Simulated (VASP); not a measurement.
# TeAs (Imm2) in VASP: single point with r2SCAN

Aim: the single point of TeAs with r2SCAN.

Everything below comes from runs of VASP 6.6.1. Logs are shortened: lines on timing, memory, paths and dates and some standing lists are left out, and cuts for length are marked.

## (1) The cell of the first run

Symmetry: Imm2, No. 44, orthorhombic system. The conventional cell has a = 4.197 Å, b = 5.935 Å, c = 4.197 Å, α = 90.00°, β = 90.00°, γ = 90.00°. Within 3.5 Å of Te (site symmetry mm2) lie 6 As at 2.56 to 3.45 Å. As (site symmetry mm2) has 6 Te at 2.56 to 3.45 Å within 3.5 Å.

## (2) Single point, r2SCAN (atom 1 (Te) moved by (-0.450, -0.450) A along x and z)

Contents of POSCAR:

```
TeAs
1.0
    0.0000000000      2.9676670000      2.9676670000
    2.9676670000      0.0000000000      2.9676670000
    2.9676670000      2.9676670000      0.0000000000
Te As
1 1
Direct
    0.5000000000      0.3483657365      0.5000000000
    0.0000000000      0.0000000000      0.0000000000
```

Contents of INCAR.step1:

```
PREC     = Accurate       # precision mode
ENCUT    = 550            # plane-wave cutoff, eV
ISMEAR   = 0              # smearing method
SIGMA    = 0.15           # smearing width, eV
LREAL    = False          # projectors in reciprocal space
LASPH    = True           # aspherical terms in the spheres
NELM     = 120            # most SCF steps
NBANDS   = 12             # bands
GGA      = PE             # functional
ALGO     = Normal         # electronic algorithm
EDIFF    = 1E-5           # SCF threshold, eV
LWAVE    = True           # write WAVECAR
LCHARG   = False          # write CHGCAR
GGA_COMPAT= False
```

Contents of INCAR.step2:

```
PREC     = Accurate       # precision mode
ENCUT    = 550            # plane-wave cutoff, eV
EDIFF    = 1E-6           # SCF threshold, eV
ISMEAR   = 0              # smearing method
SIGMA    = 0.15           # smearing width, eV
LREAL    = False          # projectors in reciprocal space
LASPH    = True           # aspherical terms in the spheres
NELM     = 120            # most SCF steps
ALGO     = Normal         # electronic algorithm
ISIF     = 2              # what is computed and relaxed
LWAVE    = False          # write WAVECAR
LCHARG   = True           # write CHGCAR
METAGGA  = R2SCAN         # meta-GGA
LMIXTAU  = True         
LELF     = True           # ELF
LVHAR    = True         
NBANDS   = 12             # bands
ISTART   = 1            
GGA_COMPAT= False
```

Contents of KPOINTS:

```
Automatic mesh
0
Gamma
  14 14 14
```

Potentials or basis: VASP PAW PBE potentials, release 64 (Te, As).

Command:

```bash
$ cat potpaw_PBE.64/Te/POTCAR potpaw_PBE.64/As/POTCAR > POTCAR
$ cp INCAR.step1 INCAR
$ mpirun -np 1 vasp_std > vasp.out
$ cp INCAR.step2 INCAR
$ mpirun -np 1 vasp_std > vasp.out
```

OUTCAR:

```text
PREC = Accurate
   ENCUT = 550
   EDIFF = 1E-6
   ISMEAR = 0
   LREAL = False
   LASPH = True
   NELM = 120
   ISIF = 2
   METAGGA = R2SCAN
   ISTART = 1

 ion  position               nearest neighbor table
   1  0.500  0.348  0.500-   2 2.56   2 2.56   2 3.04   2 3.04
   2  0.000  0.000  0.000-   1 2.56   1 2.56   1 3.04   1 3.04

  LATTYP: Found a face centered cubic cell.
 ALAT       =     5.9353340000

  Lattice vectors:

 A1 = (   0.0000000000,   2.9676670000,   2.9676670000)
 A2 = (   2.9676670000,   0.0000000000,   2.9676670000)
 A3 = (   2.9676670000,   2.9676670000,   0.0000000000)

Analysis of symmetry for initial positions (statically):
=====================================================================
 Subroutine PRICEL returns:
 Original cell was already a primitive cell.

 Routine SETGRP: Setting up the symmetry group for a
 face centered cubic supercell.

 Subroutine GETGRP returns: Found  4 space group operations
 (whereof  4 operations were pure point group operations)
 out of a pool of 48 trial point group operations.

The static configuration has the point symmetry C_2v.

Analysis of symmetry for dynamics (positions and initial velocities):
=====================================================================
 Subroutine PRICEL returns:
 Original cell was already a primitive cell.

 Routine SETGRP: Setting up the symmetry group for a
 face centered cubic supercell.

 Subroutine GETGRP returns: Found  4 space group operations
 (whereof  4 operations were pure point group operations)
 out of a pool of 48 trial point group operations.

The dynamic configuration has the point symmetry C_2v.

 Subroutine INISYM returns: Found  4 space group operations
 (whereof  4 operations are pure point group operations),
 and found     1 'primitive' translations

----------------------------------------------------------------------------------------

                                     Primitive cell

  volume of cell :      52.2728

  direct lattice vectors                    reciprocal lattice vectors
     0.000000000  2.967667000  2.967667000    -0.168482515  0.168482515  0.168482515
     2.967667000  0.000000000  2.967667000     0.168482515 -0.168482515  0.168482515
     2.967667000  2.967667000  0.000000000     0.168482515  0.168482515 -0.168482515

  length of vectors
     4.196914920  4.196914920  4.196914920     0.291820276  0.291820276  0.291820276

  position of ions in fractional coordinates (direct lattice)
     0.500000000  0.348365736  0.500000000
     0.000000000  0.000000000  0.000000000

  ion indices of the primitive-cell ions
   primitive index   ion index
                 1           1
                 2           2

----------------------------------------------------------------------------------------

 KPOINTS: Automatic mesh

Automatic generation of k-mesh.
 Grid dimensions read from file:
 generate k-points for:   14   14   14

 Generating k-lattice:

  Cartesian coordinates                     Fractional coordinates (reciprocal lattice)
    -0.012034465  0.012034465  0.012034465     0.071428571  0.000000000  0.000000000
     0.012034465 -0.012034465  0.012034465     0.000000000  0.071428571  0.000000000
     0.012034465  0.012034465 -0.012034465     0.000000000  0.000000000  0.071428571

  Length of vectors
     0.020844305  0.020844305  0.020844305

  Shift w.r.t. Gamma in fractional coordinates (k-lattice)
     0.000000000  0.000000000  0.000000000

 Subroutine IBZKPT returns following result:
 ===========================================

 Found    428 irreducible k-points:

 Following reciprocal coordinates:
            Coordinates               Weight
  0.000000  0.000000  0.000000      1.000000
  0.071429  0.000000  0.000000      4.000000
  0.000000  0.071429  0.000000      4.000000
  0.142857  0.000000  0.000000      4.000000
  0.000000  0.142857  0.000000      4.000000
  0.214286  0.000000  0.000000      4.000000
[... 16 lines left out ...]
  0.000000  0.214286  0.071429      8.000000
  0.071429  0.000000  0.214286      4.000000
 [... further k-points ...]
   k-points           NKPTS =    428   k-points in BZ     NKDIM =    428   number of bands    NBANDS=     12
   number of dos      NEDOS =    301   number of ions     NIONS =      2
   total plane-waves  NPLWV =  32768
   dimension x,y,z NGX =    32 NGY =   32 NGZ =   32
   dimension x,y,z NGXF=    64 NGYF=   64 NGZF=   64
   ions per type =               1   1
   NGX,Y,Z   is equivalent  to a cutoff of  12.68, 12.68, 12.68 a.u.
   NGXF,Y,Z  is equivalent  to a cutoff of  25.35, 25.35, 25.35 a.u.
 SYSTEM =  unknown system
   PREC   = accura    normal or accurate (medium, high low for compatibility)
   ISTART =      1    job   : 0-new  1-cont  2-samecut
   ICHARG =      0    charge: 1-file 2-atom 10-const
   ISPIN  =      1    spin polarized calculation?
   LNONCOLLINEAR =      F non collinear calculations
   LSORBIT =      F    spin-orbit coupling
   LASPH  =      T    aspherical Exc in radial PAW
   ENCUT  =  550.0 eV  40.42 Ry    6.36 a.u.   8.03  8.03  8.03*2*pi/ulx,y,z
   NELM   =    120;   NELMIN=  2; NELMDL=  0     # of ELM steps
   EDIFF  = 0.1E-05   stopping-criterion for ELM
   LREAL  =      F    real-space projection
   EDIFFG = 0.1E-04   stopping-criterion for IOM
   NSW    =      0    number of steps for IOM
   IBRION =     -1    ionic relax: 0-MD 1-quasi-New 2-CG
   NFREE  =      0    steps in history (QN), initial steepest desc. (CG)
   ISIF   =      2    stress and relaxation
   ISYM   =      2    0-nonsym 1-usesym 2-fastsym
   POTIM  = 0.5000    time-step for ionic-motion
   TEBEG  =    0.0;   TEEND  =   0.0 temperature during run
   PSTRESS=    0.0 pullay stress
   NELECT =      11.0000    total number of electrons
   NUPDOWN=      -1.0000    fix difference up-down
   EMIN   =  10.00;   EMAX   =-10.00  energy-range for DOS
   EFERMI =   0.00;   METHOD = LEGACY
   ISMEAR =     0;   SIGMA  =   0.15  broadening in eV -4-tet -1-fermi 0-gaus
   EFERMI_NEDOS =   21; number of points for ismear=-14 and -15
   IALGO  =     38    algorithm
   IMIX   =      4    mixing-type and parameters
     AMIX     =   0.40;   BMIX     =  1.00
     AMIX_MAG =   1.60;   BMIX_MAG =  1.00
  volume/ion in A,a.u.               =      26.14       176.38
  Fermi-wavevector in a.u.,A,eV,Ry     =   0.973749  1.840120 12.900881  0.948188
  Thomas-Fermi vector in A             =   2.104154
   LORBIT       =      0    0 simple, 1 ext, 2 COOP (PROOUT), +10 PAW based schemes
   METAGGA = R2SCAN    functional components
   LHFCALC =     F    Hartree Fock is set to
   AEXX    =    0.0000 exact exchange contribution
   IVDW    =     0    specifies the selected vdW correction
   LEPSILON=     F    determine dielectric tensor
   LRPA    =     F    only Hartree local field effects (RPA)
 non-spin polarized calculation
 Gauss-broadening in eV      SIGMA  =   0.15
  energy-cutoff  :      550.00
  volume of cell :       52.27
 maximum number of plane-waves:      1552
   NGX = 17   NGY = 17   NGZ = 17

 number of electron      11.0000001 magnetization

 Free energy of the ion-electron system (eV)
  ---------------------------------------------------
  ext. energy  EPLUGINS =         0.00000000
  ---------------------------------------------------
  free energy    TOTEN  =       -39.31746702 eV

  energy without entropy =      -39.30275080  energy(sigma->0) =      -39.31010891

 E-fermi :   6.8054     XC(G=0): -10.1405

 val. band max:        6.8020422361   @ k =  -0.2857   0.4286  -0.2857
 cond. band min:       6.8072552002   @ k =   0.2857   0.0714   0.3571
 fundamental gap:      0.0052129641
 Fermi energy:         6.8053910107

 k-point     1 :       0.0000    0.0000    0.0000
  band No.  band energies     occupation
      1      -9.0385      2.00000
      2      -0.4594      2.00000
      3       2.2037      2.00000
      4       3.9728      2.00000
      5       4.1481      2.00000
      6       6.9024      0.36033
      7       7.0815      0.00925
      8       9.4802      0.00000
      9      11.5443      0.00000
     10      13.3372      0.00000
     11      13.5245      0.00000
     12      14.1175      0.00000

 k-point     2 :       0.0714    0.0000    0.0000
  band No.  band energies     occupation
      1      -8.9785      2.00000
      2      -0.7870      2.00000
      3       2.3595      2.00000
      4       3.9129      2.00000
      5       4.1836      2.00000
      6       6.8891      0.42980
      7       7.1861      0.00033
      8       9.2990      0.00000
      9      11.5289      0.00000
     10      12.8638      0.00000
     11      13.1429      0.00000
     12      14.6034      0.00000

 k-point     3 :       0.0000    0.0714    0.0000
  band No.  band energies     occupation
      1      -8.9894      2.00000
      2      -0.6474      2.00000
      3       2.1953      2.00000
      4       3.9655      2.00000
      5       4.1608      2.00000
      6       6.9218      0.27249
      7       7.0322      0.03245
      8       9.3127      0.00000
      9      11.6402      0.00000
     10      12.8734      0.00000
     11      13.1375      0.00000
     12      14.5282      0.00000
[... 286 lines left out ...]
 k-point    23 :       0.0000    0.2143    0.0714
  band No.  band energies     occupation
      1      -8.6502      2.00000
      2      -1.7087      2.00000
      3       2.0644      2.00000
      4       3.6429      2.00000
      5       4.4882      2.00000
      6       6.3662      1.99997
      7       7.3522      0.00000
      8       8.5972      0.00000
      9      11.6048      0.00000
     10      12.8648      0.00000
     11      13.5294      0.00000
     12      15.6398      0.00000

 k-point    24 :       0.0714    0.0000    0.2143
  band No.  band energies     occupation
      1      -8.5980      2.00000
      2      -2.0247      2.00000
      3       2.3182      2.00000
      4       3.2331      2.00000
      5       5.2480      2.00000
      6       6.0928      2.00000
      7       7.4257      0.00000
      8       9.0383      0.00000
      9      11.4322      0.00000
     10      12.8313      0.00000
     11      13.0361      0.00000
     12      15.6680      0.00000

 [... further k-points ...]
[... 5 lines left out ...]
  --------------------------------------------------------------------------------------
  -------------------------------------------------------------------------------------
  Total        3.2758462      1.7597629      3.2758462      0.0000000      0.0000000     -1.3877466
  in kB      100.4057515     53.9373048    100.4057515      0.0000000      0.0000000    -42.5348838
  external PRESSURE =      84.9162693 kB  Pullay stress =       0.0000000 kB

 VOLUME and BASIS-vectors are now :
 -----------------------------------------------------------------------------
  energy-cutoff  :      550.00
  volume of cell :       52.27
      direct lattice vectors                 reciprocal lattice vectors
     0.000000000  2.967667000  2.967667000    -0.168482515  0.168482515  0.168482515
     2.967667000  0.000000000  2.967667000     0.168482515 -0.168482515  0.168482515
     2.967667000  2.967667000  0.000000000     0.168482515  0.168482515 -0.168482515

 POSITION                                       TOTAL-FORCE (eV/Angst)
 -----------------------------------------------------------------------------------
      2.51767      2.96767      2.51767         1.023111     -0.000000      1.023111
      0.00000      0.00000      0.00000        -1.023111      0.000000     -1.023111
 -----------------------------------------------------------------------------------
    total drift:                               -0.000088     -0.000001     -0.000089

  FREE ENERGIE OF THE ION-ELECTRON SYSTEM (eV)
  ---------------------------------------------------
  free  energy   TOTEN  =       -39.3174670187 eV

  energy  without entropy=      -39.3027508040  energy(sigma->0) =      -39.31010891
```

Wall time 17 min (1 thread of Oxide Virtual Turin-like, shared host); peak memory 0.41 GiB.

Results:

| Item | Value |
| --- | --- |
| Free energy | -39.3175 eV |
| Pressure | 8.5 GPa |
| Largest force | 1.447 eV/Å |
| Band gap on the k mesh | zero (an odd number of electrons rules out a gap without spin polarisation) |

Forces in eV/Å, atoms in the order of the input:
```
Te   1.023  0.000  1.023
As  -1.023  0.000 -1.023
```

Stress tensor (GPa, compression positive):
```
10.04  0.00 -4.25
 0.00  5.39  0.00
-4.25  0.00 10.04
```

Levels at points of the mesh, in eV from the Fermi level:
| k point | band 3 | band 4 | band 5 | band 6 | band 7 | band 8 |
| --- | --- | --- | --- | --- | --- | --- |
| (0.00, 0.00, 0.00) | -4.60 | -2.83 | -2.66 | 0.10 | 0.28 | 2.67 |
| (0.50, 0.00, 0.00) | -3.80 | -3.73 | -1.85 | -1.29 | 0.78 | 0.97 |
| (0.00, 0.50, 0.00) | -4.73 | -3.05 | -2.26 | -1.76 | 0.29 | 0.44 |
| (0.50, 0.50, 0.00) | -6.23 | -5.24 | -4.91 | 0.41 | 4.51 | 5.36 |
| (0.50, 0.00, 0.50) | -7.22 | -6.04 | -4.01 | -0.47 | 4.49 | 5.33 |

Caveat: the cell differs from its parent crystal (atom 1 (Te) moved by (-0.450, -0.450) A along x and z); the cell stands under pressure; the PAW data sets were made with another functional, which shifts forces and pressure a little; spin-orbit coupling is left out, which moves the levels of the heavy elements.
